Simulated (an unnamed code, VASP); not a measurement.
# Sr (Strontium): VASP beside the unnamed code

Wanted: the spread between two codes on one cell, functional and k mesh. The structure shown is the end of the unnamed-code relaxation below.

Main program and level: unnamed code; plane waves, with VASP 6.6.1 beside it; HSE06.

**1. Starting point**

It takes space group Fm-3m (No. 225, cubic). Conventional cell: a = 6.085 Å, b = 6.085 Å, c = 6.085 Å, α = 90.00°, β = 90.00°, γ = 90.00°. Sr has 12 Sr at 4.30 Å nearest.

**2. The unnamed code: relaxation, HSE06**

The unnamed code runs on its default PAW (the set named soft_2) files.

This run makes the geometry at which the two programs are then compared.

input.yaml

```yaml
crystal:
  lattice:
    - [0.0, 3.04235, 3.04235]
    - [3.04235, 0.0, 3.04235]
    - [3.04235, 3.04235, 0.0]
  atoms:
    - { symbol: Sr, position: [0.0, 0.0, 0.0] }
kpoints:
  mp_grid: { grid: [6, 6, 6] }
hamiltonian:
  xc: hse06
scf:
  occupations: { method: gaussian, width: 0.01 }
output:
  forces: true
  stress: true
  eigenvalues: true
relax:
  adjacent_minimum: "off"
  f_tol: 0.005
  max_steps: 15
  cell: { stress_tol: 0.03 }
```

On the command line:

```bash
dft run input.yaml --threads 4 --pin off --max-ram 8192MiB --backend cpu --events-out ev --progress --plain --runs-dir out
```

Numbers of over 12 decimals in the logs are rounded to 6 here.

The log of the run:

```text
Engine: dft, aarch64-unknown-linux-gnu
Pseudopotentials: kind: paw
Pseudopotential: Sr, paw, valence charge 10, recommended cutoff 420 eV (normal), Sr.paw
Functional definition: HSE06
  parameter a = 0.25
  parameter omega = 0.11/bohr
  exchange = pbe_x - a*pbe_x_sr(omega) + a*exact_x_sr(omega)
  correlation = pbe_c
Crystal: 1 atoms, lattice volume = 56.319 Å³
Basis set: ecut = 420 eV, 1067 PW (Γ), exchange–correlation on 60×60×60 points (8 copies of the dense FFT grid, shifted against one another)
Bands: 9, of which v1, the nominal top of the filled ones, is band 5 counted from 1 (4 counted from 0)
Symmetry: 48 space group operations
Space group: Fm-3m (ITA 225), of the structure as read, at distance tolerance 3.8e-5 Å
k-points: 16 of 216
Non-local potential: Sr, projectors of the file, l = 0: 3, l = 1: 2, l = 2: 2
PAW form: soft (Blöchl's): semilocal exchange-correlation on the pseudo side does not see the compensation charge
PAW frozen core: Sr, regenerated for the run's functional, and the local potential with it (the file was generated under x = pbe(κ = 0.804, μ = 0.219515), c = pbe(β = 0.066725))
PAW one-centre angular grid: Sr, 110 points (default); XC on 64 Gauss nodes
Initial density: superposition of atomic densities (neutral atoms: chi_scale 0, normalization atom), corrected by the library's trained network
Initial wavefunctions: pseudopotential atomic-orbital guess
Functional: x = pbe(κ = 0.804, μ = 0.219515), c = pbe(β = 0.066725), warm-up for x = pbe(κ = 0.804, μ = 0.219515) + 0.25 (exact − pbe) at short range (hse, ω = 0.207870 Å⁻¹), c = pbe(β = 0.066725); HSE06 as pw.x's `hse` composes it (authors' and Libxc's form: `xc: wpbeh`)
SCF iter   1: F=—  HF=-3544.191705 eV  |F-HF|=—  |Δ(HF+E_count)|=         —  Δρ=1.55e-3  dr2=1.41e-3  ethr=1.77e-3  ⟨swp⟩=10.7  Hψ=831  notcnv=0
preconditioner: auto → none  [insulator: Δε(μ)=0.035 eV  Ē_g=3.441 eV  σ=0.010 eV  W_gap=0.99  n_scr=8 (ndim 8)  ℏωp=7.0 eV  f_vac=0.000  D(μ)=1.09/eV (n_scr^D=8)]
SCF iter   2: F=—  HF=-3544.191853 eV  |F-HF|=—  |Δ(HF+E_count)|=   1.48e-4  Δρ=6.86e-4  dr2=3.00e-4  ethr=1.41e-5  ⟨swp⟩=4.2  Hψ=419  notcnv=0  defer=8
iter 3 solved again at ethr=8.53e-9 eV; its pass at ethr=3.00e-6 eV (dr2=8.53e-7 eV) is discarded
SCF iter   3: F=—  HF=-3544.191893 eV  |F-HF|=—  |Δ(HF+E_count)|=   4.02e-5  Δρ=5.27e-5  dr2=9.91e-7  ethr=8.53e-9  ⟨swp⟩=4.4  Hψ=670  notcnv=0  defer=2
SCF iter   4: F=-3544.191893 eV  HF=-3544.191893 eV  |F-HF|=2.69e-8  |Δ(HF+E_count)|=   4.40e-7  Δρ=1.11e-5  dr2=4.59e-8  ethr=8.53e-9  ⟨swp⟩=2.1  Hψ=230  notcnv=0
SCF 1 stopped early in 4 iterations: F = -3544.191893 eV  dr2 = 4.59e-8
  greatest PAW one-centre occupation: 0.988 electrons in one spin orbital (limit 2), on the Sr atom at site 0 (counted from 0), in its partial waves of l = 0
Initial density: handed on by an earlier stage of this run
Initial wavefunctions: those handed on with the density
Functional: x = pbe(κ = 0.804, μ = 0.219515) + 0.25 (exact − pbe) at short range (hse, ω = 0.207870 Å⁻¹), c = pbe(β = 0.066725); HSE06 as pw.x's `hse` composes it (authors' and Libxc's form: `xc: wpbeh`)
Exchange kernel: α = 0.2500, screened, ω = 0.2079 Å⁻¹, Wigner–Seitz truncation, v(0) = 1046.8367 eV·Å³, q-mesh 6×6×6, nearest image of the exchange supercell L = 25.82 Å, pair-density grid 18×18×18, without the augmentation charges, whose exchange is taken in its separable form by FFT convolution over the k-point mesh (sized by the pseudopotential files, 24×24×24 at the most), smooth part of the exact exchange by density-matrix convolution
Frozen-core exchange: fock
SCF iter   1: F=—  HF=-3546.729065 eV  |F-HF|=—  |Δ(HF+E_count)|=         —  Δρ=3.55e-3  dr2=1.67e-2  ethr=4.59e-9  ⟨swp⟩=9.9  Hψ=977  notcnv=0
preconditioner: auto → none  [insulator: Δε(μ)=0.023 eV  Ē_g=4.060 eV  σ=0.010 eV  W_gap=0.82  n_scr=8 (ndim 8)  ℏωp=7.0 eV  f_vac=0.000  D(μ)=8.88/eV (n_scr^D=136)]
SCF iter   2: F=—  HF=-3546.725533 eV  |F-HF|=—  |Δ(HF+E_count)|=   3.53e-3  Δρ=9.32e-4  dr2=2.64e-2  ethr=4.59e-9  ⟨swp⟩=5.9  Hψ=609  notcnv=0
SCF iter   3: F=—  HF=-3546.725473 eV  |F-HF|=—  |Δ(HF+E_count)|=   5.99e-5  Δρ=3.07e-4  dr2=1.83e-2  ethr=4.59e-9  ⟨swp⟩=5.0  Hψ=369  notcnv=0
SCF iter   4: F=—  HF=-3546.725475 eV  |F-HF|=—  |Δ(HF+E_count)|=   1.74e-6  Δρ=1.22e-4  dr2=1.30e-5  ethr=4.59e-9  ⟨swp⟩=4.1  Hψ=349  notcnv=0
SCF iter   5: F=—  HF=-3546.725473 eV  |F-HF|=—  |Δ(HF+E_count)|=   1.67e-6  Δρ=4.84e-5  dr2=2.66e-6  ethr=4.59e-9  ⟨swp⟩=3.0  Hψ=312  notcnv=0
[...]
Exchange kernel: α = 0.2500, screened, ω = 0.2079 Å⁻¹, Wigner–Seitz truncation, v(0) = 1046.8367 eV·Å³, q-mesh 6×6×6, nearest image of the exchange supercell L = 25.82 Å, pair-density grid 18×18×18, without the augmentation charges, whose exchange is taken in its separable form by FFT convolution over the k-point mesh (sized by the pseudopotential files, 24×24×24 at the most), smooth part of the exact exchange by density-matrix convolution
Frozen-core exchange: fock
[...]
preconditioner: auto → none  [insulator: Δε(μ)=0.138 eV  Ē_g=4.069 eV  σ=0.010 eV  W_gap=0.83  n_scr=8 (ndim 8)  ℏωp=7.0 eV  f_vac=0.000  D(μ)=7.85/eV (n_scr^D=112)]
[...]
SCF 6 converged in 2 iterations: F = -3546.744043 eV  dr2 = 3.86e-13
  Residual-converged pass: ⟨swp⟩=4.2  Hψ=375  notcnv=0  max |occ|·‖R‖ = 9.0e-9 eV (tolerance 1.0e-8 eV)  dr2=4.30e-13  dr2_onsite=5.14e-14  max |Δocc| = 1.6e-85
hybrid outer 5: dexx = +9.796e-13 eV, tail = 8.70e-13 eV, Δε = 2.17e-6 eV (about 5.81e-7 eV left of the loop's levels), ΔF = 7.70e-32 eV/Å (tail inf)
relax step   1: F+E_penalty+E_count = -3546.74404345 eV  Δ(F+E_penalty+E_count) = +0.000e0 eV  max|allowed force component| = 0.000e0 eV/Å  Δτ_max = 0.0000 Å  P = +0.010 GPa  Ω = 56.319 Å³  (36 SCF iters, accepted)
Exchange kernel: α = 0.2500, screened, ω = 0.2079 Å⁻¹, Wigner–Seitz truncation, v(0) = 1046.8367 eV·Å³, q-mesh 6×6×6, nearest image of the exchange supercell L = 25.82 Å, pair-density grid 18×18×18, without the augmentation charges, whose exchange is taken in its separable form by FFT convolution over the k-point mesh (sized by the pseudopotential files, 24×24×24 at the most), smooth part of the exact exchange by density-matrix convolution
Frozen-core exchange: fock
iter 1 solved again at ethr=1.00e-12 eV; its pass at ethr=1.00e-1 eV (dr2=4.52e-13 eV) is discarded
SCF iter   1: F=—  HF=-3546.744043 eV  |F-HF|=—  |Δ(HF+E_count)|=         —  Δρ=4.47e-8  dr2=5.14e-13  ethr=1.00e-12  ⟨swp⟩=19.6  Hψ=1546  notcnv=13
preconditioner: auto → none  [insulator: Δε(μ)=0.139 eV  Ē_g=4.521 eV  σ=0.010 eV  W_gap=0.83  n_scr=8 (ndim 8)  ℏωp=7.0 eV  f_vac=0.000  D(μ)=7.85/eV (n_scr^D=112)]
SCF iter   2: F=-3546.744043 eV  HF=-3546.744043 eV  |F-HF|=1.36e-12  |Δ(HF+E_count)|=  4.55e-13  Δρ=2.03e-8  dr2=1.06e-13  ethr=1.00e-12  ⟨swp⟩=7.6  Hψ=513  notcnv=0
SCF 7 converged in 2 iterations: F = -3546.744043 eV  dr2 = 1.06e-13
hybrid outer 1: dexx = +1.421e-14 eV, tail = 2.26e-13 eV
Exchange kernel: α = 0.2500, screened, ω = 0.2079 Å⁻¹, Wigner–Seitz truncation, v(0) = 1046.8367 eV·Å³, q-mesh 6×6×6, nearest image of the exchange supercell L = 25.82 Å, pair-density grid 18×18×18, without the augmentation charges, whose exchange is taken in its separable form by FFT convolution over the k-point mesh (sized by the pseudopotential files, 24×24×24 at the most), smooth part of the exact exchange by density-matrix convolution
Frozen-core exchange: fock
SCF iter   1: F=—  HF=-3546.744043 eV  |F-HF|=—  |Δ(HF+E_count)|=         —  Δρ=2.01e-8  dr2=1.05e-13  ethr=1.00e-12  ⟨swp⟩=14.4  Hψ=821  notcnv=0
SCF iter   2: F=-3546.744043 eV  HF=-3546.744043 eV  |F-HF|=9.09e-13  |Δ(HF+E_count)|=  9.09e-13  Δρ=9.36e-9  dr2=2.03e-14  ethr=1.00e-12  ⟨swp⟩=3.9  Hψ=301  notcnv=0
SCF 8 converged in 2 iterations: F = -3546.744043 eV  dr2 = 2.03e-14
  Residual-converged pass: ⟨swp⟩=2.9  Hψ=250  notcnv=0  max |occ|·‖R‖ = 1.0e-8 eV (tolerance 1.0e-8 eV)  dr2=1.99e-14  dr2_onsite=8.70e-16  max |Δocc| = 1.4e-88
hybrid outer 2: dexx = -3.553e-14 eV, tail = 4.25e-14 eV, Δε = 2.76e-8 eV (about 2.76e-8 eV left of the loop's levels)
relax step   2: F+E_penalty+E_count = -3546.74404345 eV  Δ(F+E_penalty+E_count) = -1.364e-12 eV  max|allowed force component| = 0.000e0 eV/Å  Δτ_max = 0.0000 Å  P = +0.010 GPa  Ω = 56.319 Å³  stress off target by 9.72e-3 GPa  SCF on the basis re-selected at this cell (its energy is not comparable with the rows above)  (4 SCF iters)
basis re-selected at this cell: Δ(F+E_penalty+E_count) = -1.364e-12 eV, ΔP = +0.000 GPa vs the last step (what re-selecting the basis moved, of the pressure what is left beyond the Pulay correction that the steps carried, after the strain that the cell walked since its last selection, with what the two solves' SCF thresholds leave and, on support functions, any second-order correction that the steps lacked; it is no  [...]
hybrid SCF converged: 2 outer / 4 inner (+0 warm-up), last move |dexx| = 3.55e-14 eV, tail = 4.25e-14 eV
Stability not checked: this state was not tested for a lower state beside it, because the functional holds exact exchange (a hybrid, or Hartree-Fock), whose exchange loop this test does not read (fock_operator; see scf.lower_state_search)
Free energy (F): -3546.744043 eV
Frozen-core exchange: fock
Harris-Foulkes:  -3546.744043 eV  (|F-HF|=9.09e-13)
Internal energy: -3546.743651 eV  (E = F + TS)
E sigma→0 (E₀):  -3546.743847 eV
Entropy (-TS):   -0.000393 eV (-0.393 meV/atom)
Fermi energy:    4.937259 eV
--- Per-component energies (eV) ---
  E_band       = -154.295028
  E_kinetic    = 241.274090
  E_local      = -775.640487  (includes V_loc(G=0)·N_el)
  E_nonlocal   = 202.271585
  E_hartree    = 196.535553
  E_xc         = -136.761398
  E_vxc        = -126.927762  (∫ρ·V_xc dr)
  E_exx        = -22.492613  (= α·E_x^exact, valence–valence)
  E_paw        = -2709.046915  (= ΣΔE_a)
  E_vpaw       = -43.358333  (= ΣTr[D̂ρ^β])
  E_aug_tail   = -0.000001  (compensation charges beyond the density's cutoff)
  E_ewald      = -542.511450
  E_core_change = -0.372015  (= ΣΔE_core)
  E_smearing   = -0.000393  (= −TS)
  E_closure    = -0.000000  (closes the sum)
  Σ components = -3546.744043   (vs F -3546.744043, Δ=4.55e-13)
--- Forces (eV/Å), atoms counted from 1 ---
  atom   1  Sr     0.00000000    -0.00000000     0.00000000
  max |Σ_I F_I| component: 7.89e-31 eV/Å
--- Stress (GPa, compression-positive) ---
        0.009722       0.000000       0.000000
        0.000000       0.009722       0.000000
        0.000000       0.000000       0.009722
  P = ⅓ Tr σ = 0.0097 GPa (0.097 kbar)
--- Band table (eV; the first three rows and the last of 16) ---
  k-point 0: bands = ["-34.6524", "-15.2623", "-15.2623", "-15.2623", "0.6810", "7.8550", "7.8550", "7.8550", "9.3878"]
  k-point 1: bands = ["-34.6490", "-15.3128", "-15.2687", "-15.2687", "1.1808", "7.1731", "8.0074", "8.0074", "9.1894"]
  k-point 2: bands = ["-34.6423", "-15.4107", "-15.2816", "-15.2816", "2.5135", "5.9520", "7.8408", "7.8408", "9.7296"]
  k-point 15: bands = ["-34.6347", "-15.4133", "-15.3586", "-15.3340", "4.8047", "5.7376", "5.8884", "8.0177", "10.7786"]
--- Relaxed structure (1 steps of the walk, 1 accepted, 1 SCFs on fresh bases) ---
  F+E_penalty+E_count = -3546.74404345 eV   max|allowed force component| = 0.000e0 eV/Å   (the final SCF, on the basis selected at the relaxed cell)
  cell:  # Å, volume = 56.3193 Å³
    - [0.0, 3.04235, 3.04235]
    - [3.04235, 0.0, 3.04235]
    - [3.04235, 3.04235, 0.0]
  atoms:
    - { symbol: Sr, position: [0.0, 0.0, 0.0] }
```

Elapsed: 15 s, on 4 threads of Arm Neoverse V1, shared host; peak memory 0.92 GiB.

**3. VASP: single point, HSE06**

The same cell, functional, mesh and smearing now go to VASP, with its own data sets.

Lines of VASP's logs that name or quote its potential files are left out.

The run reads the wave functions of an earlier VASP run, which isn't shown here.

INCAR

```
SYSTEM = Sr
PREC = Accurate
ENCUT = 400
EDIFF = 1E-06
NELM = 100
ISMEAR = 0
SIGMA = 0.01
LREAL = .FALSE.
ALGO = Normal
LHFCALC = .TRUE.
AEXX = 0.25
GGA = PE
HFSCREEN = 0.208
LASPH = .TRUE.
NBANDS = 11
PRECFOCK = Fast
LORBIT = 11
LWAVE = .FALSE.
LCHARG = .FALSE.
KPAR = 8
ISIF = 2
```

POSCAR

```
Sr
1.0
    0.0000000000      3.0423500000      3.0423500000
    3.0423500000      0.0000000000      3.0423500000
    3.0423500000      3.0423500000      0.0000000000
Sr
1
Direct
    0.0000000000      0.0000000000      0.0000000000
```

KPOINTS

```
Automatic mesh
0
Gamma
6 6 6
0 0 0
```

PAW data sets: Sr_sv (PBE family, release 64).

On the command line:

```bash
mpirun -np 8 vasp_std
```

The log of the run:

```text
[banner, memory and clock lines left out]
running    8 mpi-ranks, on    1 nodes
 distrk:  each k-point on    1 cores,    8 groups
 distr:  one band on    1 cores,    1 groups

 POSCAR found type information on POSCAR Sr
 POSCAR found :  1 types and       1 ions
|                                                                             |
|           W    W    AA    RRRRR   N    N  II  N    N   GGGG   !!!           |
|           W    W   A  A   R    R  NN   N  II  NN   N  G    G  !!!           |
|           W    W  A    A  R    R  N N  N  II  N N  N  G       !!!           |
|           W WW W  AAAAAA  RRRRR   N  N N  II  N  N N  G  GGG   !            |
|           WW  WW  A    A  R   R   N   NN  II  N   NN  G    G                |
|           W    W  A    A  R    R  N    N  II  N    N   GGGG   !!!           |
|                                                                             |
|     For optimal performance we recommend to set                             |
|       NCORE = 2 up to number-of-cores-per-socket                            |
|     NCORE specifies how many cores store one orbital (NPAR=cpu/NCORE).      |
|     This setting can greatly improve the performance of VASP for DFT.       |
|     The default, NCORE=1 might be grossly inefficient on modern             |
|     multi-core architectures or massively parallel machines. Do your        |
|     Unfortunately you need to use the default for GW and RPA                |
|     calculations (for HF NCORE is supported but not extensively tested      |
|     yet).                                                                   |
|                                                                             |

 LDA part: xc-table for (Slater+PW92), standard interpolation
 found WAVECAR, reading the header
 POSCAR, INCAR and KPOINTS ok, starting setup
 FFT: planning ... GRIDC
 FFT: planning ... GRID_SOFT
 FFT: planning ... GRID
 reading WAVECAR
 the WAVECAR file was read successfully
 initial charge from wavefunction
 entering main loop
       N       E                     dE             d eps       ncg     rms          rms(c)
DAV:   1    -0.155974602668E+01   -0.15597E+01   -0.18993E-01   372   0.237E+00    0.954E-01
DAV:   2    -0.157855383631E+01   -0.18808E-01   -0.33520E-02   426   0.464E-01    0.733E-01
DAV:   3    -0.157692675104E+01    0.16271E-02   -0.15756E-03   406   0.199E-01    0.526E-01
DAV:   4    -0.157558571248E+01    0.13410E-02   -0.46906E-04   405   0.133E-01    0.328E-01
DAV:   5    -0.157503937979E+01    0.54633E-03   -0.43216E-04   448   0.852E-02    0.209E-01
DAV:   6    -0.157484446774E+01    0.19491E-03   -0.18205E-04   427   0.493E-02    0.127E-01
DAV:   7    -0.157477660384E+01    0.67864E-04   -0.88470E-05   451   0.328E-02    0.798E-02
DAV:   8    -0.157475377610E+01    0.22828E-04   -0.32289E-05   443   0.193E-02    0.486E-02
DAV:   9    -0.157474607965E+01    0.76964E-05   -0.12032E-05   448   0.108E-02    0.302E-02
DAV:  10    -0.157474358052E+01    0.24991E-05   -0.40889E-06   413   0.594E-03    0.186E-02
DAV:  11    -0.157474281285E+01    0.76768E-06   -0.13736E-06   371   0.316E-03
   1 F= -.15747428E+01 E0= -.15745465E+01  d E =-.392603E-03
```

OUTCAR, selected parts (step 3):

```text
ion  position               nearest neighbor table
   1  0.000  0.000  0.000-

  LATTYP: Found a face centered cubic cell.
 ALAT       =     6.0847000000

 Subroutine GETGRP returns: Found 48 space group operations
 (whereof 48 operations were pure point group operations)

The static configuration has the point symmetry O_h .

 Found     16 irreducible k-points:

   k-points           NKPTS =     16   k-points in BZ     NKDIM =    216   number of bands    NBANDS=     11

   dimension x,y,z NGX =    28 NGY =   28 NGZ =   28
   dimension x,y,z NGXF=    56 NGYF=   56 NGZF=   56

   ENCUT  =  400.0 eV  29.40 Ry    5.42 a.u.   7.02  7.02  7.02*2*pi/ulx,y,z

   NELECT =      10.0000    total number of electrons

 k-points in reciprocal lattice and weights: Automatic mesh
   0.00000000  0.00000000  0.00000000       0.005
   0.16666667  0.00000000  0.00000000       0.037
   0.33333333  0.00000000  0.00000000       0.037
   0.50000000  0.00000000  0.00000000       0.019
   0.16666667  0.16666667  0.00000000       0.028
   0.33333333  0.16666667  0.00000000       0.111
   0.50000000  0.16666667  0.00000000       0.111
  -0.33333333  0.16666667  0.00000000       0.111
  -0.16666667  0.16666667  0.00000000       0.056
[...]
-0.33333333  0.33333333  0.16666667       0.111
  -0.33333333  0.50000000  0.16666667       0.056

  exchange ACFDT corr.  =         0.00000000  see jH, gK, PRB 81, 115126

 average (electrostatic) potential at core
       1 -36.8315

 E-fermi :   1.5318

 k-point     1 :       0.0000    0.0000    0.0000
  band No.  band energies     occupation
      1     -38.1364      2.00000
      2     -18.7293      2.00000
      3     -18.7293      2.00000
      4     -18.7293      2.00000
      5      -2.7224      2.00000
      6       4.4403      0.00000
      7       4.4403      0.00000
      8       4.4403      0.00000
      9       5.9679      0.00000
     10       5.9679      0.00000
    ...

 k-point     2 :       0.1667    0.0000    0.0000
  band No.  band energies     occupation
      1     -38.1330      2.00000
      2     -18.7793      2.00000
      3     -18.7357      2.00000
      4     -18.7357      2.00000
      5      -2.2228      2.00000
      6       3.7647      0.00000
      7       4.5938      0.00000
      8       4.5938      0.00000
      9       5.7733      0.00000
     10       5.7733      0.00000
    ...

 k-point     3 :       0.3333    0.0000    0.0000
  band No.  band energies     occupation
      1     -38.1263      2.00000
      2     -18.8762      2.00000
      3     -18.7485      2.00000
      4     -18.7485      2.00000
      5      -0.8902      2.00000
      6       2.5474      0.00000
      7       4.4272      0.00000
      8       4.4272      0.00000
      9       6.3146      0.00000
     10       6.3146      0.00000
    ...

  Total       -0.0084064     -0.0084064     -0.0084064     -0.0000000     -0.0000000      0.0000000
  in kB       -0.2391471     -0.2391471     -0.2391471     -0.0000000     -0.0000000      0.0000000
  external PRESSURE =      -0.2391471 kB  Pullay stress =       0.0000000 kB

  energy-cutoff  :      400.00
  volume of cell :       56.32
      direct lattice vectors                 reciprocal lattice vectors
     0.000000000  3.042350000  3.042350000    -0.164346640  0.164346640  0.164346640
     3.042350000  0.000000000  3.042350000     0.164346640 -0.164346640  0.164346640
     3.042350000  3.042350000  0.000000000     0.164346640  0.164346640 -0.164346640

 POSITION                                       TOTAL-FORCE (eV/Angst)
 -----------------------------------------------------------------------------------
      0.00000      0.00000      0.00000         0.000000      0.000000      0.000000
 -----------------------------------------------------------------------------------
    total drift:                                0.000000      0.000000      0.000000

  FREE ENERGIE OF THE ION-ELECTRON SYSTEM (eV)
  ---------------------------------------------------
  free  energy   TOTEN  =        -1.5747428128 eV

  energy  without entropy=       -1.5743502100  energy(sigma->0) =       -1.57454651

 total charge
# of ion       s       p       d       tot
------------------------------------------
    1        2.053   5.773   0.105   7.931

[... 3 further parts left out ...]
```

The k-mesh is coarse for exact exchange; levels may shift by about 0.1 eV on a finer one. The k-mesh is coarse for a metal. The PAW data sets were made with PBE, which is usual practice but a small mismatch for other functionals.

**4. Differences**

Known differences besides the potentials themselves: exact exchange at q = 0 is treated differently, which shows on coarse meshes; VASP keeps PBE cores, the unnamed code makes them for the functional; the cutoff is 420 eV in the unnamed code and 400 eV in VASP; the unnamed code's pressure holds a Pulay correction, VASP's none; VASP takes a coarser grid for exact exchange (PRECFOCK = Fast). Total energies have different zeros and are not compared.

Compared:

| quantity | unnamed code | VASP | difference |
| --- | --- | --- | --- |
| pressure (GPa) | 0.01 | -0.02 | +0.03 |

**5. Results**

| Item | Value |
| --- | --- |
| difference in pressure (single point, HSE06) | 0.034 GPa |

The difference in pressure is 0.034 GPa (single point, HSE06), within the 1 GPa picked in this series as the mark of a large difference. 1 further pair of this series is not shown here. Such differences can come from data sets, numerical settings and the points named under the comparisons, not from the functional's error against experiment.

[Lines on the potential files, build, host, timing and source positions are cut from VASP's logs without a mark.]

[Logs are printed without paths, hosts, clocks, repeated set-up lines and the standing remarks that a program may print on its own settings, such as how far it seeks lower states.]

[Hosts, paths, dates, database ids (printed as entryN), source tags and the programs' standing remarks are cut or masked in the printed files.]

[VASP runs that did not converge can be left out without a line of their own.]
